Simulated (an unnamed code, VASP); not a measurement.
# Cross-check of InAs between VASP and the unnamed code, part 3 of 3

One calculation is typed for both programs; each brings its own data sets. How far apart do they land? The cell is taken from a series of runs on this material, whose earlier steps may have relaxed, scaled, displaced or heated it; both programs get it as it stands.

VASP 6.6.1 and the unnamed code.

So far: The structure; the unnamed code: zone-centre phonons, LDA; VASP: zone-centre phonons, LDA.

## Step 3: VASP: zone-centre phonons, LDA (continued)

Level of this step: LDA; plane waves and PAW (As, In_d) (VASP).

Numbers of over 12 decimals in the logs are rounded to 6 here.

From OUTCAR (step 3):

```text
ion  position               nearest neighbor table
   1  0.750  0.750  0.750-   2 2.66   2 2.66   2 2.66   2 2.66
   2  0.000  0.000  0.000-   1 2.66   1 2.66   1 2.66   1 2.66

  LATTYP: Found a trigonal (rhomboedric) cell.
 ALAT       =     4.3438225347
 COS(alpha) =     0.4997836574

 Subroutine GETGRP returns: Found  6 space group operations
 (whereof  6 operations were pure point group operations)

The static configuration has the point symmetry C_3v.

   k-points           NKPTS =   1728   k-points in BZ     NKDIM =   1728   number of bands    NBANDS=     15

   dimension x,y,z NGX =    32 NGY =   32 NGZ =   32
   dimension x,y,z NGXF=    64 NGYF=   64 NGZF=   64

   ENCUT  =  500.0 eV  36.75 Ry    6.06 a.u.   7.92  7.92  7.92*2*pi/ulx,y,z

   NELECT =      18.0000    total number of electrons

 k-points in reciprocal lattice and weights: Points of the shifted mesh
   0.04166667  0.04166667  0.04166667       0.001
   0.04166667  0.04166667  0.12500000       0.001
   0.04166667  0.04166667  0.20833333       0.001
   0.04166667  0.04166667  0.29166667       0.001
   0.04166667  0.04166667  0.37500000       0.001
   0.04166667  0.04166667  0.45833333       0.001
   0.04166667  0.04166667  0.54166667       0.001
   0.04166667  0.04166667  0.62500000       0.001
   0.04166667  0.04166667  0.70833333       0.001
[...]
0.95833333  0.95833333  0.87500000       0.001
   0.95833333  0.95833333  0.95833333       0.001

 average (electrostatic) potential at core
       1 -53.5634       2 -96.5351

  Total       -1.0665586     -1.0665586     -1.0665586      0.0003689      0.0003689      0.0003689
  in kB      -29.4749577    -29.4749577    -29.4749577      0.0101939      0.0101939      0.0101939
  external PRESSURE =     -29.4749577 kB  Pullay stress =       0.0000000 kB

  energy-cutoff  :      500.00
  volume of cell :       57.98
      direct lattice vectors                 reciprocal lattice vectors
    -0.000664470  3.071546335  3.071546335    -0.162731643  0.162766854  0.162766854
     3.071546335 -0.000664470  3.071546335     0.162766854 -0.162731643  0.162766854
     3.071546335  3.071546335 -0.000664470     0.162766854  0.162766854 -0.162731643

 POSITION                                       TOTAL-FORCE (eV/Angst)
 -----------------------------------------------------------------------------------
      4.60661      4.60661      4.60661        -0.000005     -0.000005     -0.000005
      0.00021      0.00021      0.00021         0.000005      0.000005      0.000005
 -----------------------------------------------------------------------------------
    total drift:                               -0.000019     -0.000019     -0.000019

 Eigenvectors and eigenvalues of the dynamical matrix
 ----------------------------------------------------

   1 f  =    5.999943 THz    37.698756 2PiTHz  200.136571 cm-1    24.813761 meV
             X         Y         Z           dx          dy          dz
      4.606610  4.606610  4.606610     0.448684    0.448684    0.448684
      0.000211  0.000211  0.000211    -0.363341   -0.363341   -0.363341

   2 f  =    5.992345 THz    37.651014 2PiTHz  199.883116 cm-1    24.782337 meV
             X         Y         Z           dx          dy          dz
      4.606610  4.606610  4.606610     0.317262    0.317262   -0.634525
      0.000211  0.000211  0.000211    -0.256926   -0.256926    0.513853

   3 f  =    5.992345 THz    37.651014 2PiTHz  199.883116 cm-1    24.782337 meV
             X         Y         Z           dx          dy          dz
      4.606610  4.606610  4.606610     0.549515   -0.549515    0.000000
      0.000211  0.000211  0.000211    -0.445010    0.445010   -0.000000

   4 f/i=    0.007280 THz     0.045741 2PiTHz    0.242833 cm-1     0.030107 meV
             X         Y         Z           dx          dy          dz
      4.606610  4.606610  4.606610     0.363341    0.363341    0.363341
      0.000211  0.000211  0.000211     0.448684    0.448684    0.448684

   5 f/i=    0.007381 THz     0.046378 2PiTHz    0.246212 cm-1     0.030526 meV
             X         Y         Z           dx          dy          dz
      4.606610  4.606610  4.606610    -0.508448    0.318598    0.189850
      0.000211  0.000211  0.000211    -0.627851    0.393416    0.234435

   6 f/i=    0.007381 THz     0.046378 2PiTHz    0.246212 cm-1     0.030526 meV
             X         Y         Z           dx          dy          dz
      4.606610  4.606610  4.606610    -0.074332   -0.403163    0.477495
      0.000211  0.000211  0.000211    -0.091788   -0.497841    0.589629

 ELASTIC MODULI CONTR FROM IONIC RELAXATION (kBar)
 Direction    XX          YY          ZZ          XY          YZ          ZX
 --------------------------------------------------------------------------------
 XX          -0.0035      0.0014      0.0014     -0.0953      0.6807     -0.2505
 YY           0.0014     -0.0035      0.0014     -0.2505     -0.0953      0.6807
 ZZ           0.0014      0.0014     -0.0035      0.6807     -0.2505     -0.0953
 XY          -0.0953     -0.2505      0.6807   -152.4769      1.1933      1.1933
 YZ           0.6807     -0.0953     -0.2505      1.1933   -152.4769      1.1933
 ZX          -0.2505      0.6807     -0.0953      1.1933      1.1933   -152.4769
 --------------------------------------------------------------------------------
```

## Step 4: Side by side

Known differences besides the potentials themselves: the data sets hold 28 valence electrons in the unnamed code (on its PAW soft_1 files) and 18 in VASP; the cutoff is 420 eV in the unnamed code and 500 eV in VASP; VASP's log shows a relativistic correction to its local exchange, the unnamed code's none. Total energies have different zeros and are not compared.

The two programs side by side:

```tsv
quantity	unnamed code	VASP	difference
optical mode 1 to 2 (cm⁻¹)	198.9	199.9	-0.50 %
optical mode 3 (cm⁻¹)	199.2	200.1	-0.48 %
```

Modes are paired by rising frequency, not by their patterns, so a pair may set unlike modes beside each other; they are those without the splitting of longitudinal modes.

## Step 5: Summary of results

```
r.m.s. difference of the optical zone-centre modes, each program's sorted by frequency (zone-centre phonons, LDA) : 0.99 cm⁻¹
difference in optical mode 1 to 2 (zone-centre phonons, LDA)                                                      : -0.5 %
```

The r.m.s. difference of the optical zone-centre modes, each program's sorted by frequency is 0.99 cm⁻¹ (zone-centre phonons, LDA). The data sets hold unlike numbers of valence electrons (28 in the unnamed code and 18 in VASP), so part of the differences may come from the potentials. Among the rows given in per cent, the largest difference of the zone-centre phonons, LDA pair is in optical mode 1 to 2, -0.5 %. How closely two codes agree says nothing of how well the functional describes the real material.

Wall times of the underlying runs (DFPT phonons, LDA, InAs, 2 atoms, k-mesh 12×12×12), on shared hosts:

| program | cutoff | hardware | wall time |
| --- | --- | --- | --- |
| VASP | 500 eV | 2 MPI ranks of AMD EPYC 9R14 (Zen 4) | not given |
| unnamed code | 420 eV | 4 threads of AMD EPYC 7B13 (Zen 3) | 28 s |

[Lines on the potential files, build, host, timing and source positions are cut from VASP's logs without a mark.]

[Logs are printed without paths, hosts, clocks, repeated set-up lines and the standing remarks that a program may print on its own settings, such as how far it seeks lower states.]

[Hosts, paths, dates, database ids (printed as entryN), source tags and the programs' standing remarks are cut or masked in the printed files.]

[VASP runs that did not converge can be left out without a line of their own.]
